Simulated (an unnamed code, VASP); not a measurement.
# ZnSe (Stilleite) in two plane-wave programs, part 2 of 2

Wanted: the spread between two codes on one cell, functional and k mesh. The cell is taken from a series of runs on this material, whose earlier steps may have relaxed, scaled, displaced or heated it; both programs get it as it stands.

VASP 6.6.1 and the unnamed code.

So far: The structure; the unnamed code: zone-centre phonons, LDA.

## 3. VASP: zone-centre phonons, LDA

Level of this step: LDA; plane waves and PAW (Zn, Se) (VASP).

The same cell, functional (in two slightly different forms) and mesh now go to VASP, with its own data sets.

Lines of VASP's logs that name or quote its potential files are left out.

Input file INCAR:

```
SYSTEM = ZnSe
PREC = Accurate
ENCUT = 500
EDIFF = 1E-08
NELM = 120
ISMEAR = 0
SIGMA = 0.01
LREAL = .FALSE.
ALGO = Normal
GGA = CA
NBANDS = 15
LORBIT = 11
LWAVE = .FALSE.
LCHARG = .FALSE.
ISIF = 2
IBRION = 8
LEPSILON = .TRUE.
LASPH = .TRUE.
GGA_COMPAT = .FALSE.
EFERMI = MIDGAP
KPAR = 2
```

Input file POSCAR:

```
ZnSe
1.0
   -0.0307739853      2.7807381946      2.7807381946
    2.7807381946     -0.0307739853      2.7807381946
    2.7807381946      2.7807381946     -0.0307739853
Zn Se
1 1
Direct
    0.0009811083      0.0009811083      0.0009811083
    0.7490188917      0.7490188917      0.7490188917
```

Input file KPOINTS:

```
Automatic mesh
0
Gamma
12 12 12
0 0 0
```

Potentials, in the order of the species: Zn and Se (LDA family, release 64).

On the command line:

```console
$ mpirun -np 2 vasp_std
```

Numbers of over 12 decimals in the logs are rounded to 6 here.

The log of the run:

```text
[banner, memory and clock lines left out]
running    2 mpi-ranks, on    1 nodes
 distrk:  each k-point on    1 cores,    2 groups
 distr:  one band on    1 cores,    1 groups

 POSCAR found type information on POSCAR ZnSe
 POSCAR found :  2 types and       2 ions
 LDA part: xc-table for (Slater(with rela. corr.)+CA(PZ))
 , standard interpolation
 POSCAR, INCAR and KPOINTS ok, starting setup
 FFT: planning ... GRIDC
 FFT: planning ... GRID_SOFT
 FFT: planning ... GRID
 WAVECAR not read
 entering main loop
       N       E                     dE             d eps       ncg     rms          rms(c)
DAV:   1     0.860075586706E+02    0.86008E+02   -0.86823E+03  5677   0.135E+03
DAV:   2    -0.208811757670E+01   -0.88096E+02   -0.83294E+02  6265   0.258E+02
DAV:   3    -0.763133564088E+01   -0.55432E+01   -0.55196E+01  6797   0.644E+01
DAV:   4    -0.768035476115E+01   -0.49019E-01   -0.49011E-01  6790   0.648E+00
DAV:   5    -0.768059849629E+01   -0.24374E-03   -0.24373E-03  7203   0.420E-01    0.516E+00
DAV:   6    -0.740095897354E+01    0.27964E+00   -0.59216E-01  8162   0.271E+01    0.390E+00
DAV:   7    -0.737514191272E+01    0.25817E-01   -0.16152E-01  6706   0.407E+00    0.162E+00
DAV:   8    -0.737076017846E+01    0.43817E-02   -0.35211E-03  8507   0.814E-01    0.422E-01
DAV:   9    -0.737020619262E+01    0.55399E-03   -0.94270E-04  6720   0.258E-01    0.586E-02
DAV:  10    -0.737022326502E+01   -0.17072E-04   -0.11074E-04  6965   0.112E-01    0.178E-02
DAV:  11    -0.737021688359E+01    0.63814E-05   -0.14305E-05  8680   0.624E-02    0.423E-03
DAV:  12    -0.737021693694E+01   -0.53352E-07   -0.23898E-06  6769   0.113E-02    0.116E-03
DAV:  13    -0.737021695769E+01   -0.20754E-07   -0.87461E-08  7105   0.285E-03    0.479E-04
DAV:  14    -0.737021695837E+01   -0.67939E-09   -0.14435E-09  4123   0.542E-04
   1 F= -.73702170E+01 E0= -.73702170E+01  d E =0.000000E+00
 Linear response reoptimize wavefunctions to high precision
DAV:   1    -0.737021695785E+01    0.52341E-09   -0.12739E-09  5285   0.673E-04
DAV:   2    -0.737021695788E+01   -0.33651E-10   -0.43673E-10  3423   0.156E-04
 Linear response G [H, r] |phi>, progress :
  Direction:   1
       N       E                     dE             d eps       ncg     rms
RMM:   1    -0.510695786185E+02   -0.51070E+02    0.18370E+02  9276   0.697E+01
RMM:   2    -0.525612180542E+02   -0.14916E+01   -0.91229E+00  9691   0.232E+01
RMM:   3    -0.527389507048E+02   -0.17773E+00   -0.38865E-01 10143   0.480E+00
RMM:   4    -0.527498261335E+02   -0.10875E-01   -0.24524E-02 10675   0.947E-01
RMM:   5    -0.527498926675E+02   -0.66534E-04   -0.22613E-03 10832   0.243E-01
RMM:   6    -0.527499148433E+02   -0.22176E-04   -0.43525E-04 11008   0.666E-02
RMM:   7    -0.527499030309E+02    0.11812E-04   -0.10922E-04 10924   0.211E-02
RMM:   8    -0.527498987933E+02    0.42376E-05   -0.38154E-05  9651   0.724E-03
RMM:   9    -0.527498972738E+02    0.15195E-05   -0.50951E-05  8656   0.284E-03
RMM:  10    -0.527498966246E+02    0.64916E-06   -0.31504E-05  8017   0.138E-03
RMM:  11    -0.527498963825E+02    0.24214E-06   -0.29554E-05  7186   0.854E-04
RMM:  12    -0.527498959827E+02    0.39982E-06   -0.25831E-05  6440   0.693E-04
RMM:  13    -0.527498959336E+02    0.49106E-07   -0.17450E-05  5768   0.625E-04
RMM:  14    -0.527498959380E+02   -0.44151E-08   -0.29129E-05  5259   0.600E-04
RMM:  15    -0.527498958793E+02    0.58706E-07   -0.20919E-05  4879   0.594E-04
RMM:  16    -0.527498960334E+02   -0.15416E-06   -0.23460E-05  4561   0.593E-04
 Linear response G [H, r] |phi>, progress :
  Direction:   2
       N       E                     dE             d eps       ncg     rms
RMM:   1    -0.541877048451E+02   -0.54188E+02    0.13538E+02  9357   0.672E+01
RMM:   2    -0.570647590781E+02   -0.28771E+01   -0.87927E+00  9568   0.219E+01
RMM:   3    -0.571680615193E+02   -0.10330E+00   -0.36478E-01 10171   0.448E+00
RMM:   4    -0.571726063930E+02   -0.45449E-02   -0.26439E-02 10680   0.911E-01
RMM:   5    -0.571724864224E+02    0.11997E-03   -0.34875E-03 10766   0.235E-01
RMM:   6    -0.571724206102E+02    0.65812E-04   -0.63279E-04 11035   0.660E-02
RMM:   7    -0.571723971950E+02    0.23415E-04   -0.19821E-04 10942   0.212E-02
RMM:   8    -0.571723874514E+02    0.97436E-05   -0.80501E-05  9748   0.760E-03
RMM:   9    -0.571723838133E+02    0.36381E-05   -0.51134E-05  8688   0.310E-03
RMM:  10    -0.571723826746E+02    0.11387E-05   -0.65939E-05  8052   0.158E-03
RMM:  11    -0.571723821930E+02    0.48167E-06   -0.42648E-05  7085   0.104E-03
RMM:  12    -0.571723818959E+02    0.29710E-06   -0.43042E-05  6466   0.849E-04
RMM:  13    -0.571723817860E+02    0.10983E-06   -0.39386E-05  5996   0.786E-04
RMM:  14    -0.571723817613E+02    0.24728E-07   -0.21046E-05  5548   0.757E-04
RMM:  15    -0.571723817440E+02    0.17305E-07   -0.38615E-05  5153   0.752E-04
RMM:  16    -0.571723818448E+02   -0.10078E-06   -0.36683E-05  4770   0.748E-04
 Linear response G [H, r] |phi>, progress :
  Direction:   3
[...]
RMM:   3    -0.878001021763E+00   -0.40456E-03   -0.57528E-04  9993   0.112E-01
RMM:   4    -0.878010736450E+00   -0.97147E-05   -0.63998E-05 10306   0.239E-02
RMM:   5    -0.878011100345E+00   -0.36389E-06   -0.89361E-06 10188   0.721E-03
RMM:   6    -0.878011117427E+00   -0.17082E-07   -0.16244E-06  8574   0.239E-03
[...]
RMM:   5    -0.839626065068E+00   -0.76950E-02   -0.12218E-03 25195   0.187E-01    0.288E-02
RMM:   6    -0.840438115366E+00   -0.81205E-03   -0.55211E-05 23272   0.470E-02    0.160E-02
RMM:   7    -0.840707699561E+00   -0.26958E-03   -0.32172E-06 24330   0.134E-02    0.203E-03
RMM:   8    -0.840741147283E+00   -0.33448E-04    0.29277E-08 25578   0.316E-03    0.994E-04
RMM:   9    -0.840740154962E+00    0.99232E-06    0.96979E-07 24450   0.985E-04    0.198E-04
RMM:  10    -0.840742289076E+00   -0.21341E-05    0.39088E-07 25095   0.357E-04    0.812E-05
RMM:  11    -0.840742395881E+00   -0.10681E-06    0.47456E-07 18562   0.115E-04    0.185E-05
RMM:  12    -0.840742297688E+00    0.98193E-07    0.11954E-07 10927   0.656E-05    0.525E-06
 change of polarisation eV/A/(eV/A) component  1 :     1.591     0.288    -0.299
 dielectric tensor                  component  1 :     7.584     1.194    -1.239
 Linear response to external field, progress :
  Direction:   2
       N       E                     dE             d eps       ncg     rms          rms(c)
RMM:   1    -0.788517837069E+00   -0.78852E+00   -0.32403E+00 19691   0.363E+00
RMM:   2    -0.858068405263E+00   -0.69551E-01   -0.14111E-02 25125   0.698E-01    0.139E+00
RMM:   3    -0.818249940261E+00    0.39818E-01   -0.24485E-02 24386   0.857E-01    0.748E-01
RMM:   4    -0.831923428619E+00   -0.13673E-01   -0.27736E-02 25261   0.879E-01    0.141E-01
RMM:   5    -0.839616709135E+00   -0.76933E-02   -0.11775E-03 25191   0.187E-01    0.289E-02
RMM:   6    -0.840433504153E+00   -0.81680E-03   -0.63041E-05 23276   0.470E-02    0.160E-02
RMM:   7    -0.840703104127E+00   -0.26960E-03   -0.32018E-06 24306   0.133E-02    0.206E-03
RMM:   8    -0.840737076991E+00   -0.33973E-04   -0.15880E-06 25606   0.317E-03    0.995E-04
RMM:   9    -0.840736090461E+00    0.98653E-06   -0.87273E-07 24425   0.984E-04    0.203E-04
RMM:  10    -0.840738174019E+00   -0.20836E-05   -0.94998E-07 25077   0.358E-04    0.838E-05
RMM:  11    -0.840738226164E+00   -0.52144E-07   -0.28247E-07 18710   0.115E-04    0.190E-05
RMM:  12    -0.840738086886E+00    0.13928E-06   -0.22724E-07 10913   0.647E-05    0.533E-06
 change of polarisation eV/A/(eV/A) component  2 :     0.186     1.591    -0.197
 dielectric tensor                  component  2 :     0.770     7.585    -0.816
 Linear response to external field, progress :
  Direction:   3
       N       E                     dE             d eps       ncg     rms          rms(c)
RMM:   1    -0.788623036969E+00   -0.78862E+00   -0.32413E+00 19692   0.363E+00
RMM:   2    -0.858065460991E+00   -0.69442E-01   -0.14145E-02 25136   0.698E-01    0.139E+00
RMM:   3    -0.818249822154E+00    0.39816E-01   -0.24543E-02 24376   0.857E-01    0.748E-01
RMM:   4    -0.831930730078E+00   -0.13681E-01   -0.27834E-02 25253   0.880E-01    0.141E-01
RMM:   5    -0.839625941482E+00   -0.76952E-02   -0.12214E-03 25193   0.187E-01    0.288E-02
RMM:   6    -0.840434573599E+00   -0.80863E-03   -0.54031E-05 23269   0.471E-02    0.160E-02
RMM:   7    -0.840705311850E+00   -0.27074E-03   -0.63281E-06 24317   0.134E-02    0.204E-03
RMM:   8    -0.840738806694E+00   -0.33495E-04   -0.10439E-07 25591   0.317E-03    0.995E-04
RMM:   9    -0.840737807565E+00    0.99913E-06    0.57646E-07 24439   0.989E-04    0.200E-04
RMM:  10    -0.840739895264E+00   -0.20877E-05    0.29111E-07 25104   0.359E-04    0.816E-05
RMM:  11    -0.840739999062E+00   -0.10380E-06    0.43878E-07 18633   0.116E-04    0.187E-05
RMM:  12    -0.840739899533E+00    0.99529E-07    0.95919E-08 10907   0.659E-05    0.522E-06
 change of polarisation eV/A/(eV/A) component  3 :     0.288    -0.299     1.591
 dielectric tensor                  component  3 :     1.193    -1.238     7.585
 Linear response DOF=           2
 Linear response progress:
  Degree of freedom:   1/  2
       N       E                     dE             d eps       ncg     rms          rms(c)
RMM:   1    -0.212889585765E+00   -0.21289E+00   -0.97991E-03 19956   0.205E+00
RMM:   2    -0.211136998517E+00    0.17526E-02   -0.24753E-03 22785   0.378E-01    0.878E-02
RMM:   3    -0.210891162706E+00    0.24584E-03   -0.35138E-05 25849   0.471E-02    0.528E-02
RMM:   4    -0.210591251256E+00    0.29991E-03   -0.16709E-05 26714   0.281E-02    0.271E-03
RMM:   5    -0.210608073006E+00   -0.16822E-04   -0.56468E-07 27656   0.532E-03    0.782E-04
RMM:   6    -0.210606908270E+00    0.11647E-05   -0.61229E-08 27943   0.113E-03    0.329E-04
RMM:   7    -0.210606366909E+00    0.54136E-06   -0.12237E-08 26158   0.295E-04    0.787E-05
RMM:   8    -0.210606156367E+00    0.21054E-06   -0.85198E-09 26612   0.128E-04    0.117E-05
RMM:   9    -0.210606178308E+00   -0.21940E-07   -0.71424E-09 27010   0.566E-05    0.593E-06
RMM:  10    -0.210606176842E+00    0.14659E-08   -0.70450E-09 26211   0.334E-05    0.192E-06
 first order change of Fermi-energy   0.35802E+00
 force on displaced ion       1 direction 1 :  -6.056  -0.069  -0.069
 Born effective charge ion    1 direction 1 :   1.989  -0.018  -0.018
 Linear response progress:
  Degree of freedom:   2/  2
       N       E                     dE             d eps       ncg     rms          rms(c)
RMM:   1    -0.825095496185E-01   -0.82510E-01    0.10528E-01 34506   0.175E+00
RMM:   2    -0.819868242648E-01    0.52273E-03   -0.32044E-03 22528   0.497E-01    0.119E-01
RMM:   3    -0.821479515911E-01   -0.16113E-03   -0.17580E-04 25121   0.102E-01    0.654E-02
RMM:   4    -0.824331820643E-01   -0.28523E-03   -0.41844E-05 25448   0.449E-02    0.807E-03
RMM:   5    -0.824391978742E-01   -0.60158E-05   -0.11638E-06 25684   0.864E-03    0.387E-03
RMM:   6    -0.824304233070E-01    0.87746E-05   -0.85177E-08 25532   0.225E-03    0.162E-03
RMM:   7    -0.824264255812E-01    0.39977E-05   -0.84286E-10 25642   0.868E-04    0.305E-04
RMM:   8    -0.824283623602E-01   -0.19368E-05    0.32113E-09 26417   0.288E-04    0.417E-05
RMM:   9    -0.824285121409E-01   -0.14978E-06    0.11054E-08 26612   0.969E-05    0.120E-05
RMM:  10    -0.824284122878E-01    0.99853E-07    0.29285E-09 26726   0.312E-05    0.445E-06
RMM:  11    -0.824284262673E-01   -0.13980E-07    0.28146E-08 23844   0.180E-05    0.201E-06
RMM:  12    -0.824284325751E-01   -0.63078E-08    0.27264E-08 15896   0.136E-05    0.200E-07
 first order change of Fermi-energy  -0.35755E+00
 force on displaced ion       2 direction 1 :  -6.087  -0.057  -0.057
 Born effective charge ion    2 direction 1 :  -1.995   0.018   0.018
 Born effective charges drift removed
 Linear response finished
```

OUTCAR, selected parts (step 3):

```text
ion  position               nearest neighbor table
   1  0.001  0.001  0.001-   2 2.41   2 2.42   2 2.42   2 2.42
   2  0.749  0.749  0.749-   1 2.41   1 2.42   1 2.42   1 2.42

  LATTYP: Found a trigonal (rhomboedric) cell.
 ALAT       =     3.9326780763
 COS(alpha) =     0.4889032206

 Subroutine GETGRP returns: Found  6 space group operations
 (whereof  6 operations were pure point group operations)

The static configuration has the point symmetry C_3v.

 Found    189 irreducible k-points:

   k-points           NKPTS =    189   k-points in BZ     NKDIM =    189   number of bands    NBANDS=     15

   dimension x,y,z NGX =    30 NGY =   30 NGZ =   30
   dimension x,y,z NGXF=    60 NGYF=   60 NGZF=   60

   ENCUT  =  500.0 eV  36.75 Ry    6.06 a.u.   7.17  7.17  7.17*2*pi/ulx,y,z

   NELECT =      18.0000    total number of electrons

 k-points in reciprocal lattice and weights: Automatic mesh
   0.00000000  0.00000000  0.00000000       0.001
   0.08333333  0.00000000  0.00000000       0.003
   0.16666667  0.00000000 -0.00000000       0.003
   0.25000000 -0.00000000 -0.00000000       0.003
   0.33333333  0.00000000 -0.00000000       0.003
   0.41666667 -0.00000000 -0.00000000       0.003
   0.50000000 -0.00000000 -0.00000000       0.002
   0.08333333  0.08333333  0.00000000       0.003
   0.16666667  0.08333333  0.00000000       0.007
[...]
-0.41666667  0.50000000  0.41666667       0.003
   0.50000000  0.50000000  0.50000000       0.001

 average (electrostatic) potential at core
       1 -37.9435       2 -61.9015

  Total       -0.1560620     -0.1560620     -0.1560620      0.1271427      0.1271427      0.1271427
  in kB       -5.7193606     -5.7193606     -5.7193606      4.6595279      4.6595279      4.6595279
  external PRESSURE =      -5.7193606 kB  Pullay stress =       0.0000000 kB

  energy-cutoff  :      500.00
  volume of cell :       43.72
      direct lattice vectors                 reciprocal lattice vectors
    -0.030773985  2.780738195  2.780738195    -0.176850699  0.178829780  0.178829780
     2.780738195 -0.030773985  2.780738195     0.178829780 -0.176850699  0.178829780
     2.780738195  2.780738195 -0.030773985     0.178829780  0.178829780 -0.176850699

 POSITION                                       TOTAL-FORCE (eV/Angst)
 -----------------------------------------------------------------------------------
      0.00543      0.00543      0.00543         0.001077      0.001077      0.001077
      4.14260      4.14260      4.14260        -0.001077     -0.001077     -0.001077
 -----------------------------------------------------------------------------------
    total drift:                                0.000227      0.000227      0.000227

 MACROSCOPIC STATIC DIELECTRIC TENSOR (including local field effects in DFT)
 ------------------------------------------------------
           7.584515    -0.022751    -0.022751
          -0.022751     7.584515    -0.022751
          -0.022751    -0.022751     7.584515
 ------------------------------------------------------

 PIEZOELECTRIC TENSOR (including local field effects)  for field in x, y, z        (C/m^2)
          XX          YY          ZZ          XY          YZ          ZX
  --------------------------------------------------------------------------------
  x     0.01976    -0.01436    -0.01436     0.00388     0.69764     0.00388
  y    -0.01436     0.01976    -0.01436     0.00388     0.00388     0.69764
  z    -0.01436    -0.01436     0.01976     0.69764     0.00388     0.00388

 BORN EFFECTIVE CHARGES (including local field effects) (in |e|, cummulative output)
 ---------------------------------------------------------------------------------
 ion    1
    1     1.99201    -0.01841    -0.01841
    2    -0.01841     1.99201    -0.01841
    3    -0.01841    -0.01841     1.99201
 ion    2
    1    -1.99201     0.01841     0.01841
    2     0.01841    -1.99201     0.01841
    3     0.01841     0.01841    -1.99201

 Eigenvectors and eigenvalues of the dynamical matrix
 ----------------------------------------------------

   1 f  =    6.507029 THz    40.884872 2PiTHz  217.051140 cm-1    26.910900 meV
             X         Y         Z           dx          dy          dz
      0.005426  0.005426  0.005426    -0.426903   -0.426903   -0.426903
      4.142601  4.142601  4.142601     0.388699    0.388699    0.388699

   2 f  =    6.406586 THz    40.253769 2PiTHz  213.700717 cm-1    26.495500 meV
             X         Y         Z           dx          dy          dz
      0.005426  0.005426  0.005426    -0.114841   -0.455138    0.569978
      4.142601  4.142601  4.142601     0.104886    0.415683   -0.520569

   3 f  =    6.406586 THz    40.253769 2PiTHz  213.700717 cm-1    26.495500 meV
             X         Y         Z           dx          dy          dz
      0.005426  0.005426  0.005426     0.591851   -0.395381   -0.196470
      4.142601  4.142601  4.142601    -0.540546    0.361107    0.179439

   4 f/i=    0.001726 THz     0.010848 2PiTHz    0.057589 cm-1     0.007140 meV
             X         Y         Z           dx          dy          dz
      0.005426  0.005426  0.005426     0.388699    0.388699    0.388699
      4.142601  4.142601  4.142601     0.426903    0.426903    0.426903

   5 f/i=    0.011515 THz     0.072351 2PiTHz    0.384098 cm-1     0.047622 meV
             X         Y         Z           dx          dy          dz
      0.005426  0.005426  0.005426    -0.383582    0.533904   -0.150322
      4.142601  4.142601  4.142601    -0.419989    0.584579   -0.164590

   6 f/i=    0.011515 THz     0.072351 2PiTHz    0.384098 cm-1     0.047622 meV
             X         Y         Z           dx          dy          dz
      0.005426  0.005426  0.005426     0.395039    0.134672   -0.529711
      4.142601  4.142601  4.142601     0.432533    0.147455   -0.579988

 MACROSCOPIC STATIC DIELECTRIC TENSOR IONIC CONTRIBUTION
 ------------------------------------------------------
           2.707114    -0.076917    -0.076917
          -0.076917     2.707114    -0.076917
          -0.076917    -0.076917     2.707114
 ------------------------------------------------------

 ELASTIC MODULI CONTR FROM IONIC RELAXATION (kBar)
 Direction    XX          YY          ZZ          XY          YZ          ZX
 --------------------------------------------------------------------------------
 XX          -0.7661     -0.7660     -0.7660     -7.4013     -7.5815     -7.4109
 YY          -0.7660     -0.7661     -0.7660     -7.4109     -7.4013     -7.5815
 ZZ          -0.7660     -0.7660     -0.7661     -7.5815     -7.4109     -7.4013
 XY          -7.4013     -7.4109     -7.5815   -202.6288     -7.7928     -7.7928
 YZ          -7.5815     -7.4013     -7.4109     -7.7928   -202.6288     -7.7928
 ZX          -7.4109     -7.5815     -7.4013     -7.7928     -7.7928   -202.6288
 --------------------------------------------------------------------------------

 PIEZOELECTRIC TENSOR IONIC CONTR  for field in x, y, z        (C/m^2)
          XX          YY          ZZ          XY          YZ          ZX
  --------------------------------------------------------------------------------
  x    -0.02444    -0.02382    -0.02382     0.01545    -0.69562    -0.02219
  y    -0.02382    -0.02444    -0.02382    -0.02219     0.01545    -0.69562
  z    -0.02382    -0.02382    -0.02444    -0.69562    -0.02219     0.01545
```

## 4. Comparison

Known differences besides the potentials themselves: the two LDA forms differ slightly; fixed occupations in the unnamed code, narrow Gaussian smearing in VASP; VASP's response is taken on the typed mesh, the unnamed code refines its own for the field response alone; the data sets hold 28 valence electrons in the unnamed code (on its PAW soft_1 files) and 18 in VASP; the cutoff is 420 eV in the unnamed code and 500 eV in VASP; VASP's log shows a relativistic correction to its local exchange, the unnamed code's none. Total energies have different zeros and are not compared.

The two programs side by side:

```tsv
quantity	unnamed code	VASP	difference
ε∞ xx	7.56	7.58	-0.38 %
ε∞ yy	7.56	7.58	-0.38 %
ε∞ zz	7.56	7.58	-0.38 %
Born charge of Zn1 (mean of the diagonal) (e)	1.99	1.99	0.00
Born charge of Se2 (mean of the diagonal) (e)	-1.99	-1.99	0.00
optical mode 1 to 2 (cm⁻¹)	211.8	213.7	-0.90 %
optical mode 3 (cm⁻¹)	214.8	217.1	-1.01 %
```

Modes are paired by rising frequency, not by their patterns, so a pair may set unlike modes beside each other; they are those without the splitting of longitudinal modes.

## 5. Summary of results

* r.m.s. difference of the optical zone-centre modes, each program's sorted by frequency (zone-centre phonons, LDA): 2.0 cm⁻¹
* difference in optical mode 3 (zone-centre phonons, LDA): -1.0 %

**Reading.** The r.m.s. difference of the optical zone-centre modes, each program's sorted by frequency is 2.0 cm⁻¹ (zone-centre phonons, LDA). The data sets hold unlike numbers of valence electrons (28 in the unnamed code and 18 in VASP), so part of the differences may come from the potentials. Among the rows given in per cent, the largest difference of the zone-centre phonons, LDA pair is in optical mode 3, -1.0 %. How closely two codes agree says nothing of how well the functional describes the real material.

[Lines on the potential files, build, host, timing and source positions are cut from VASP's logs without a mark.]

[Logs are printed without paths, hosts, clocks, repeated set-up lines and the standing remarks that a program may print on its own settings, such as how far it seeks lower states.]

[Hosts, paths, dates, database ids (printed as entryN), source tags and the programs' standing remarks are cut or masked in the printed files.]

[VASP runs that did not converge can be left out without a line of their own.]
